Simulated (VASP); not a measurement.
Write the native input for VASP 6.6.1 that does the following.

```
Task                   : single point
Functional             : PBE
Potentials or basis    : VASP PAW PBE potentials, release 64 (Zn, Ni)
Cutoff                 : 520 eV
k mesh                 : 10 × 10 × 8
Occupations            : fermi-dirac, width 0.05 eV
Spin                   : collinear spin, typed start
Starting moments       : [0.0, 1.0] μB
Dipole correction      : no
Further INCAR settings : ALGO = Fast; EDIFF = 1e-06; NBANDS = 22
```

The structure of ZnNi lies in POSCAR:

```
ZnNi
1.0
    2.7541809127      0.0000000000      0.0000000000
    0.0000000000      2.7541809127      0.0000000000
    0.0000000000      0.0000000000      3.2140000000
Zn Ni
1 1
Direct
    0.5000000000      0.5000000000      0.5000000000
    0.0000000000      0.0000000000      0.0000000000
```

These files were run (other wordings do the same):

INCAR

```
SYSTEM = ZnNi
PREC     = Accurate       ! precision mode
ENCUT    = 520            ! plane-wave cutoff, eV
EDIFF    = 1E-6           ! SCF threshold, eV
ISMEAR   = -1             ! smearing method
SIGMA    = 0.05           ! smearing width, eV
LREAL    = .False.        ! projectors in reciprocal space
LASPH    = .True.         ! aspherical terms in the spheres
NELM     = 150            ! most SCF steps
ALGO     = Fast           ! electronic algorithm
ISIF     = 2              ! what is computed and relaxed
LWAVE    = .False.        ! write WAVECAR
LCHARG   = .False.        ! write CHGCAR
ISPIN    = 2              ! spin polarisation
MAGMOM   = 0 1            ! initial moments
LORBIT   = 11             ! projections on sites
LMAXMIX  = 4              ! l up to which the mixer works
GGA      = PE             ! functional
NBANDS   = 22             ! bands
```

KPOINTS

```
regular mesh
0
Gamma
  10 10 8
  0 0 0
```

Potentials or basis: VASP PAW PBE potentials, release 64 (Zn, Ni).

The run is started by

```bash
$ cat potpaw_PBE.64/Zn/POTCAR potpaw_PBE.64/Ni/POTCAR > POTCAR
$ mpirun -np 1 vasp_std > vasp.out
```

Results of the run:

- Pressure: -0.8 GPa
- Band gap on the k mesh: none (metal or under the smearing width)
- Net moment: 0.00 μB per cell
- Valence electrons inside the program's atomic spheres: Zn 10.89; Ni 9.26

Run time: 40 s on 1 thread of Intel(R) Xeon(R) 6975P-C (Granite Rapids), with other jobs on the host, peak memory 0.2 GiB.
